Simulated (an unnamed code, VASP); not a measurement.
# PtRh (Rh0.5Pt0.5, fcc solid solution): VASP beside the unnamed code, part 2 of 2

One calculation is typed for both programs; each brings its own data sets. How far apart do they land? The cell is invented: As first built, before any earlier steps moved the atoms or strained the cell (in the runner's words): 2x2x4 conventional cells of the Rh type (64 atoms: 32 Rh, 32 Pt); Rh/Pt share their sites, the best of 600 random draws by like-pair counts in two shells; start lattice by linear mixing of the end members' cells; atoms moved at random by 0.02 A. It may not be a known or stable phase. The structure shown is the start of the unnamed-code relaxation below; VASP solves that cell, so the two are compared at the walk's first step.

VASP 6.6.1 and the unnamed code.

So far: Starting point; the unnamed code: relaxation, PBE.

## (3) VASP: single point, PBE, start cell

Level of this step: PBE; plane waves and PAW (Rh_pv, Pt); invented cell (VASP).

The same cell, functional, mesh and smearing now go to VASP, with its own data sets.

Lines of VASP's logs that name or quote its potential files are left out.

INCAR reads:

```
SYSTEM = PtRh
PREC = Accurate
ENCUT = 400
EDIFF = 1E-06
NELM = 120
ISMEAR = 1
SIGMA = 0.15
LREAL = Auto
ALGO = Normal
GGA = PE
NBANDS = 464
LASPH = .TRUE.
LORBIT = 11
LWAVE = .FALSE.
LCHARG = .FALSE.
ISIF = 2
ISYM = 0
GGA_COMPAT = .FALSE.
KPAR = 8
```

POSCAR reads:

```
PtRh
1.0
    7.7175000000      0.0000000000      0.0000000000
    0.0000000000      7.7175000000      0.0000000000
    0.0000000000      0.0000000000     15.4350000000
Rh Pt
32 32
Direct
    0.9972011662      0.0013735018      0.9990605766
    0.2506252025      0.2493424036      0.9997991578
    0.9957240039      0.2506381600      0.3767411727
    0.2497440881      0.9985876255      0.3744412051
    0.0020343375      0.0011143505      0.5006802721
    0.2527243278      0.0017492711      0.6250275348
    0.2521153223      0.2506899903      0.4965727243
    0.9993650794      0.9968253968      0.7494201490
    0.0021379981      0.2557175251      0.8749076774
    0.2542533204      0.2480725624      0.7492128280
    0.0035892452      0.5000842242      0.9993002915
    0.2453773891      0.7516942015      0.9983932621
    0.2517136378      0.4971039845      0.3766504697
    0.2445351474      0.7474700356      0.2514480078
    0.0015937804      0.7519922255      0.6249886621
    0.2522708131      0.7553741497      0.5012568837
    0.0039261419      0.4957693554      0.7515516683
    0.0001554908      0.7517460317      0.8749595076
    0.5016261743      0.9978360868      0.9986524133
    0.7512147716      0.0017363136      0.3749530288
    0.4955620343      0.0050404924      0.4976417234
    0.4968059605      0.2466601879      0.6241723356
    0.7540654357      0.0036799482      0.6239196631
    0.4996047943      0.2472562358      0.8752121801
    0.7518367347      0.2558730159      0.7503401361
    0.7511499838      0.5013670230      0.1236410755
    0.4989050858      0.7483770651      0.3750696469
    0.7499708455      0.7481049563      0.2499190152
    0.4975963719      0.4970262391      0.4992808552
    0.5013151927      0.5002656301      0.7488694525
    0.5020019436      0.7508649174      0.8763330094
    0.7468221574      0.7487917072      0.7501587302
    0.9996631033      0.2493035309      0.1258179462
    0.2528409459      0.0024230645      0.1253320376
    0.0031486880      0.9997538063      0.2509880143
    0.2507418205      0.2489407191      0.2475089083
    0.9959313249      0.2484094590      0.6255004859
    0.2471525753      0.0058568189      0.8747327502
    0.9970327178      0.7522125040      0.1269322967
    0.2504956268      0.4987755102      0.1278004535
    0.0018270165      0.5020667315      0.2501522514
    0.0047165533      0.7480142533      0.3760609006
    0.0022157434      0.4961451247      0.5014188533
    0.2457272433      0.5006284419      0.6244120505
    0.2513508260      0.4983219955      0.8749206349
    0.2466342728      0.7520440557      0.7485325559
    0.5002008422      0.2427599611      0.1257920311
    0.7475089083      0.0014901199      0.1250599287
    0.7506705539      0.2482539683      0.0008098477
    0.4950307742      0.0021509556      0.2484807256
    0.5002656301      0.2485908649      0.3757887917
    0.7504243602      0.2475542598      0.2505085844
    0.7538840298      0.2479170716      0.5008681568
    0.4963654033      0.9969938452      0.7504632329
    0.7476125688      0.0024748947      0.8758471007
    0.5003952057      0.4964042760      0.9986783285
    0.5050340136      0.7517589893      0.1244574020
    0.7556073858      0.7453449951      0.9995594428
    0.4991901523      0.5003045028      0.2486103013
    0.7511370262      0.5017946226      0.3738321995
    0.5044250081      0.7514998380      0.6260900551
    0.7505539359      0.5025461613      0.6264075154
    0.7456559767      0.7519274376      0.4998704244
    0.7449433107      0.5007061872      0.8751409135
```

KPOINTS reads:

```
Points of the shifted mesh
18
Reciprocal
 0.0000000000  0.0000000000  0.2500000000 1
 0.0000000000  0.0000000000  0.7500000000 1
 0.0000000000  0.3333333333  0.2500000000 1
 0.0000000000  0.3333333333  0.7500000000 1
 0.0000000000  0.6666666667  0.2500000000 1
 0.0000000000  0.6666666667  0.7500000000 1
 0.3333333333  0.0000000000  0.2500000000 1
 0.3333333333  0.0000000000  0.7500000000 1
 0.3333333333  0.3333333333  0.2500000000 1
 0.3333333333  0.3333333333  0.7500000000 1
 0.3333333333  0.6666666667  0.2500000000 1
 0.3333333333  0.6666666667  0.7500000000 1
 0.6666666667  0.0000000000  0.2500000000 1
 0.6666666667  0.0000000000  0.7500000000 1
 0.6666666667  0.3333333333  0.2500000000 1
 0.6666666667  0.3333333333  0.7500000000 1
 0.6666666667  0.6666666667  0.2500000000 1
 0.6666666667  0.6666666667  0.7500000000 1
```

The projector-augmented-wave data sets are Rh_pv and Pt (PBE family, release 64).

The run is started by

```bash
mpirun -np 8 vasp_std
```

Numbers of over 12 decimals in the logs are rounded to 6 here.

Output:

```text
[banner, memory and clock lines left out]
running    8 mpi-ranks, on    1 nodes
[...]
|                                                                             |
|           W    W    AA    RRRRR   N    N  II  N    N   GGGG   !!!           |
|           W    W   A  A   R    R  NN   N  II  NN   N  G    G  !!!           |
|           W    W  A    A  R    R  N N  N  II  N N  N  G       !!!           |
|           W WW W  AAAAAA  RRRRR   N  N N  II  N  N N  G  GGG   !            |
|           WW  WW  A    A  R   R   N   NN  II  N   NN  G    G                |
|           W    W  A    A  R    R  N    N  II  N    N   GGGG   !!!           |
|                                                                             |
|     For optimal performance we recommend to set                             |
|       NCORE = 2 up to number-of-cores-per-socket                            |
|     NCORE specifies how many cores store one orbital (NPAR=cpu/NCORE).      |
|     This setting can greatly improve the performance of VASP for DFT.       |
|     The default, NCORE=1 might be grossly inefficient on modern             |
|     multi-core architectures or massively parallel machines. Do your        |
|     Unfortunately you need to use the default for GW and RPA                |
|     calculations (for HF NCORE is supported but not extensively tested      |
|     yet).                                                                   |
|                                                                             |

 LDA part: xc-table for (Slater+PW92), standard interpolation
 POSCAR, INCAR and KPOINTS ok, starting setup
[...]
entering main loop
       N       E                     dE             d eps       ncg     rms          rms(c)
DAV:   1     0.843295010469E+04    0.84330E+04   -0.39211E+05 18792   0.154E+03
DAV:   2     0.767537096565E+02   -0.83562E+04   -0.80599E+04 17704   0.486E+02
DAV:   3    -0.434190067277E+03   -0.51094E+03   -0.45606E+03 19032   0.111E+02
DAV:   4    -0.460474876753E+03   -0.26285E+02   -0.25036E+02 19264   0.225E+01
[...]
DAV:  31    -0.426553502512E+03    0.29363E-05   -0.21833E-05 18328   0.204E-02    0.288E-02
DAV:  32    -0.426553500026E+03    0.24860E-05   -0.77525E-06 16128   0.124E-02    0.214E-02
DAV:  33    -0.426553499387E+03    0.63911E-06   -0.43028E-06 12040   0.971E-03
   1 F= -.42655350E+03 E0= -.42656797E+03  d E =0.434115E-01
```

Hardware: 8 MPI ranks of Intel Xeon Platinum 8488C (Sapphire Rapids), shared host.

From OUTCAR (step 3):

```text
  Total       47.3552678     47.5798342     51.6586240      0.4235821      0.0066453      0.1211203
  in kB       82.5313538     82.9227310     90.0312968      0.7382242      0.0115815      0.2110900
  external PRESSURE =      85.1617939 kB  Pullay stress =       0.0000000 kB

 POSITION                                       TOTAL-FORCE (eV/Angst)
 -----------------------------------------------------------------------------------
      7.69590      0.01060     15.42050         0.661645     -0.034859     -0.160320
      1.93420      1.92430     15.43190        -0.316985     -0.066892     -0.237153
      7.68450      1.93430      5.81500         0.841509     -0.410101     -0.106372
      1.92740      7.70660      5.77950        -0.028141     -0.035785      0.579819
      0.01570      0.00860      7.72800         0.365098     -0.183339     -0.197985
      1.95040      0.01350      9.64730        -0.397169      0.128257     -0.402151
      1.94570      1.93470      7.66460        -0.105576     -0.504397      0.418967
      7.71260      7.69300     11.56730        -0.322744      0.426385      0.045587
      0.01650      1.97350     13.50420        -0.160106     -0.443229     -0.065172
      1.96220      1.91450     11.56410        -0.364234      0.206250     -0.008637
      0.02770      3.85940     15.42420         0.105072     -0.016989      0.050876
      1.89370      5.80120     15.41020         0.202591      0.086267      0.092132
      1.94260      3.83640      5.81360         0.065948      0.292969      0.060489
      1.88720      5.76860      3.88110         0.827269      0.256814      0.269347
[...]
-----------------------------------------------------------------------------------
    total drift:                               -0.018396      0.012435     -0.011852

  FREE ENERGIE OF THE ION-ELECTRON SYSTEM (eV)
  ---------------------------------------------------
  free  energy   TOTEN  =      -426.5534993874 eV

  energy  without entropy=     -426.5969108907  energy(sigma->0) =     -426.56796989

[... 1 further part left out ...]
```

The run ends at a pressure of 8.52 GPa, with forces up to 1.9 eV/Å.

## (4) Comparison

Known differences besides the potentials themselves: the data sets hold 1120 valence electrons in the unnamed code (on its default PAW (the set named soft_2) files) and 800 in VASP; the cutoff is 420 eV in the unnamed code and 400 eV in VASP (PREC = Accurate, projectors in real space). Total energies have different zeros and are not compared.

Forces on 7 of the 64 atoms, those with the largest forces and the largest differences (eV/Å; atoms numbered as in POSCAR):

```csv
atom,"unnamed code x, y, z","VASP x, y, z"
Pt34,"-0.609, -0.944, -1.219","-0.603, -0.935, -1.206"
Pt36,"-0.452, 0.216, 1.557","-0.448, 0.213, 1.538"
Pt37,"0.871, -0.550, 0.399","0.861, -0.539, 0.390"
Pt40,"-0.036, 0.570, -1.388","-0.033, 0.561, -1.370"
Pt47,"0.233, 1.100, -0.991","0.233, 1.087, -0.981"
Pt50,"0.494, -1.293, 1.367","0.490, -1.278, 1.348"
Pt54,"0.752, 0.720, -0.134","0.741, 0.704, -0.129"
```

The forces differ by 5.7 meV/Å r.m.s., which is 1.3 % of the r.m.s. force of 0.433 eV/Å (both taken over all components). VASP's last cycles still show a density residual of 2e-03, so its state may not be settled.

## (5) Results

```json
{"r.m.s. force difference (single point, PBE, start cell)": "1.3 % of the r.m.s. force"}
```

**Reading.** The r.m.s. force difference is 1.3 % of the r.m.s. force (single point, PBE, start cell), within the 3 % picked in this series as the mark of a large difference. The data sets hold unlike numbers of valence electrons (1120 in the unnamed code and 800 in VASP), so part of the differences may come from the potentials. Such differences can come from data sets, numerical settings and the points named under the comparisons, not from the functional's error against experiment.

[Lines on the potential files, build, host, timing and source positions are cut from VASP's logs without a mark.]

[Logs are printed without paths, hosts, clocks, repeated set-up lines and the standing remarks that a program may print on its own settings, such as how far it seeks lower states.]

[Hosts, paths, dates, database ids (printed as entryN), source tags and the programs' standing remarks are cut or masked in the printed files.]

[VASP runs that did not converge can be left out without a line of their own.]
